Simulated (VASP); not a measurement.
# Shielding tensors and field gradients of ZnF2

What are the shielding tensors of ZnF2? The cell is of the rutile type, one of the forms listed for this formula, which need not be the common one. The start is a cell from a database of measured crystal structures.

Method: PBE; plane waves and PAW (Zn, F), in the first sound run; inputs show where later runs differ, in VASP 6.6.1.

**1. The starting structure**

It takes space group P4_2/mnm (No. 136, tetragonal). Conventional cell: a = 4.705 Å, b = 4.705 Å, c = 3.134 Å, α = 90.00°, β = 90.00°, γ = 90.00°. Nearest to Zn lie 6 F at 2.01 to 2.05 Å. F has 3 Zn at 2.01 to 2.05 Å nearest. Farther neighbours and most contacts between anions are not listed.

Coordinates:

```
Zn F
1.0
     4.70480    0.00000    0.00000
     0.00000    4.70480    0.00000
     0.00000    0.00000    3.13380
Zn F
2 4
Direct
  0.50000 0.50000 0.50000
  0.00000 0.00000 0.00000
  0.80240 0.19760 0.50000
  0.69760 0.69760 0.00000
  0.19760 0.80240 0.50000
  0.30240 0.30240 0.00000
```

**2. Ground state**

The next steps need an insulator, so the gap is checked first.

The input, INCAR:

```
SYSTEM = ZnF2
PREC = Accurate
ENCUT = 520
EDIFF = 1E-07
NELM = 100
ISMEAR = 0
SIGMA = 0.01
LREAL = .FALSE.
ALGO = Normal
GGA = PE
NBANDS = 32
LORBIT = 11
LWAVE = .FALSE.
LCHARG = .FALSE.
KPAR = 2
```

The input, POSCAR:

```
ZnF2
1.0
    4.7048000000      0.0000000000      0.0000000000
    0.0000000000      4.7048000000      0.0000000000
    0.0000000000      0.0000000000      3.1338000000
Zn F
2 4
Direct
    0.5000000000      0.5000000000      0.5000000000
    0.0000000000      0.0000000000      0.0000000000
    0.8024000000      0.1976000000      0.5000000000
    0.6976000000      0.6976000000      0.0000000000
    0.1976000000      0.8024000000      0.5000000000
    0.3024000000      0.3024000000      0.0000000000
```

The input, KPOINTS:

```
Automatic mesh
0
Gamma
4 4 6
0 0 0
```

The projector-augmented-wave data sets are Zn and F (PBE family, release 64).

Command:

```
$ mpirun -np 2 vasp_std
```

Log:

```text
[banner, memory and clock lines left out]
running    2 mpi-ranks, on    1 nodes
 distrk:  each k-point on    1 cores,    2 groups
 distr:  one band on    1 cores,    1 groups

 POSCAR found type information on POSCAR ZnF
 POSCAR found :  2 types and       6 ions
 LDA part: xc-table for (Slater+PW92), standard interpolation
 POSCAR, INCAR and KPOINTS ok, starting setup
 FFT: planning ... GRIDC
 FFT: planning ... GRID_SOFT
 FFT: planning ... GRID
 WAVECAR not read
 entering main loop
       N       E                     dE             d eps       ncg     rms          rms(c)
DAV:   1     0.608560049547E+03    0.60856E+03   -0.27619E+04  1536   0.226E+03
DAV:   2     0.403539066476E+02   -0.56821E+03   -0.54013E+03  1704   0.536E+02
DAV:   3    -0.245675959224E+02   -0.64922E+02   -0.64533E+02  1752   0.190E+02
DAV:   4    -0.259093810842E+02   -0.13418E+01   -0.13406E+01  1808   0.296E+01
DAV:   5    -0.259208716101E+02   -0.11491E-01   -0.11489E-01  1720   0.266E+00    0.142E+01
DAV:   6    -0.230657038535E+02    0.28552E+01   -0.77454E+00  2320   0.454E+01    0.849E+00
DAV:   7    -0.231870436760E+02   -0.12134E+00   -0.22553E+00  1568   0.105E+01    0.530E+00
DAV:   8    -0.232181248964E+02   -0.31081E-01   -0.69455E-01  2464   0.188E+01    0.195E+00
DAV:   9    -0.231520121405E+02    0.66113E-01   -0.18919E-01  2488   0.138E+01    0.354E-01
DAV:  10    -0.231549353353E+02   -0.29232E-02   -0.68214E-02  2328   0.397E+00    0.243E-01
DAV:  11    -0.231548118304E+02    0.12350E-03   -0.83623E-03  2032   0.141E+00    0.111E-01
DAV:  12    -0.231549284835E+02   -0.11665E-03   -0.20688E-03  1648   0.334E-01    0.492E-02
DAV:  13    -0.231548755116E+02    0.52972E-04   -0.12643E-04  2000   0.282E-01    0.163E-02
DAV:  14    -0.231548724301E+02    0.30815E-05   -0.52467E-05  1848   0.251E-01    0.115E-02
DAV:  15    -0.231548718186E+02    0.61157E-06   -0.22700E-05  2264   0.992E-02    0.394E-03
DAV:  16    -0.231548719428E+02   -0.12427E-06   -0.14934E-06  2176   0.149E-02    0.247E-03
DAV:  17    -0.231548719312E+02    0.11640E-07   -0.47049E-07  1672   0.551E-03
   1 F= -.23154872E+02 E0= -.23154872E+02  d E =-.701295E-69
```

The job ended after 31 s (2 MPI ranks of Intel Xeon Platinum 8259CL at 2.50GHz (Skylake/Cascade Lake), shared host; peak memory 0.37 GiB; 54 s of CPU time).

Lines that name or quote the potential files are left out of all logs, and their timing lines are given in words.

From OUTCAR (step 2):

```text
ion  position               nearest neighbor table
   1  0.500  0.500  0.500-   3 2.01   5 2.01   4 2.05   6 2.05   4 2.05   6 2.05
   2  0.000  0.000  0.000-   4 2.01   6 2.01   5 2.05   3 2.05   3 2.05   5 2.05
   3  0.802  0.198  0.500-   1 2.01   2 2.05   2 2.05
   4  0.698  0.698  0.000-   2 2.01   1 2.05   1 2.05
   5  0.198  0.802  0.500-   1 2.01   2 2.05   2 2.05
   6  0.302  0.302  0.000-   2 2.01   1 2.05   1 2.05

  LATTYP: Found a simple tetragonal cell.
 ALAT       =     4.7048000000
 C/A-ratio  =     0.6660856997

 Subroutine GETGRP returns: Found 16 space group operations
 (whereof  8 operations were pure point group operations)

The static configuration has the point symmetry D_2h.
 The point group associated with its full space group is D_4h.

 Found     24 irreducible k-points:

   k-points           NKPTS =     24   k-points in BZ     NKDIM =     24   number of bands    NBANDS=     32

   dimension x,y,z NGX =    36 NGY =   36 NGZ =   24
   dimension x,y,z NGXF=    72 NGYF=   72 NGZF=   48

   ENCUT  =  520.0 eV  38.22 Ry    6.18 a.u.   8.75  8.75  5.83*2*pi/ulx,y,z

   NELECT =      52.0000    total number of electrons

 k-points in reciprocal lattice and weights: Automatic mesh
   0.00000000  0.00000000  0.00000000       0.010
   0.25000000  0.00000000  0.00000000       0.042
   0.50000000  0.00000000  0.00000000       0.021
   0.25000000  0.25000000  0.00000000       0.042
   0.50000000  0.25000000  0.00000000       0.042
   0.50000000  0.50000000  0.00000000       0.010
   0.00000000  0.00000000  0.16666667       0.021
   0.25000000  0.00000000  0.16666667       0.083
   0.50000000  0.00000000  0.16666667       0.042
[...]
0.50000000  0.25000000  0.50000000       0.042
   0.50000000  0.50000000  0.50000000       0.010

 average (electrostatic) potential at core
       1 -36.7982       2 -36.7982       3 -78.6469       4 -78.6469       5 -78.6469
       6 -78.6469

 E-fermi :  -0.9802

 k-point     1 :       0.0000    0.0000    0.0000
  band No.  band energies     occupation
    ...
     22      -2.6650      2.00000
     23      -2.3058      2.00000
     24      -1.4820      2.00000
     25      -1.4820      2.00000
     26      -1.1025      2.00000
     27       2.3720      0.00000
     28       8.2427      0.00000
     29       8.5353      0.00000
     30       8.5353      0.00000
     31      12.3953      0.00000
    ...

 k-point     2 :       0.2500    0.0000    0.0000
  band No.  band energies     occupation
    ...
     22      -2.4425      2.00000
     23      -2.3762      2.00000
     24      -1.5373      2.00000
     25      -1.5167      2.00000
     26      -1.2563      2.00000
     27       3.2144      0.00000
     28       6.8503      0.00000
     29       8.8719      0.00000
     30       9.3428      0.00000
     31      11.9003      0.00000
    ...

 k-point     3 :       0.5000    0.0000    0.0000
  band No.  band energies     occupation
    ...
     22      -2.7312      2.00000
     23      -1.7585      2.00000
     24      -1.7585      2.00000
     25      -1.5711      2.00000
     26      -1.5711      2.00000
     27       4.9893      0.00000
     28       4.9893      0.00000
     29       9.4640      0.00000
     30       9.4640      0.00000
     31      11.8902      0.00000
    ...

  Total        2.7276698      2.7276698      3.0665516     -0.0000000      0.0000000      0.0000000
  in kB       63.0011912     63.0011912     70.8283696     -0.0000000      0.0000000      0.0000000
  external PRESSURE =      65.6102506 kB  Pullay stress =       0.0000000 kB

  energy-cutoff  :      520.00
  volume of cell :       69.37
      direct lattice vectors                 reciprocal lattice vectors
     4.704800000  0.000000000  0.000000000     0.212548886  0.000000000  0.000000000
     0.000000000  4.704800000  0.000000000     0.000000000  0.212548886  0.000000000
     0.000000000  0.000000000  3.133800000     0.000000000  0.000000000  0.319101410

 POSITION                                       TOTAL-FORCE (eV/Angst)
 -----------------------------------------------------------------------------------
      2.35240      2.35240      1.56690         0.000000      0.000000      0.000000
      0.00000      0.00000      0.00000         0.000000      0.000000      0.000000
      3.77513      0.92967      1.56690         0.009850     -0.009850      0.000000
      3.28207      3.28207      0.00000        -0.009850     -0.009850      0.000000
      0.92967      3.77513      1.56690        -0.009850      0.009850      0.000000
      1.42273      1.42273      0.00000         0.009850      0.009850      0.000000
 -----------------------------------------------------------------------------------
    total drift:                               -0.000000      0.000000      0.000000

  FREE ENERGIE OF THE ION-ELECTRON SYSTEM (eV)
  ---------------------------------------------------
  free  energy   TOTEN  =       -23.1548719312 eV

  energy  without entropy=      -23.1548719312  energy(sigma->0) =      -23.15487193

 total charge
# of ion       s       p       d       tot
------------------------------------------
    1        0.334   0.357   9.949  10.640
    2        0.334   0.357   9.949  10.640
    3        1.736   4.367   0.000   6.102
    4        1.736   4.367   0.000   6.102
    5        1.736   4.367   0.000   6.102
    6        1.736   4.367   0.000   6.102
--------------------------------------------------
tot          7.612  18.181  19.897  45.690

[... 3 further parts left out ...]
```

The gap is read on the k-mesh alone, so it is an upper bound where the band edges lie off the mesh.

A gap read on the k-mesh alone can miss the band edges.

Numbers from this step:

| Quantity | Value |
| --- | --- |
| free energy (TOTEN) | -23.15 eV |
| Fermi energy | -0.9802 eV |
| pressure | 6.561 GPa |
| gap on the k-mesh | 3.474 eV |
| least direct gap on the k-mesh | 3.474 eV |

The cell has a gap of 3.47 eV on this mesh and a pressure of +6.6 GPa, which holds the misfit of the given cell and coordinates with this functional, and any error of cutoff, mesh and data sets.

(Continued in part 2 of 5.)

[Lines on the potential files, build, host, timing and source positions are cut from VASP's logs without a mark.]

[Logs are printed without paths, hosts, clocks, repeated set-up lines and the standing remarks that a program may print on its own settings, such as how far it seeks lower states.]

[Hosts, paths, dates, database ids (printed as entryN), source tags and the programs' standing remarks are cut or masked in the printed files.]
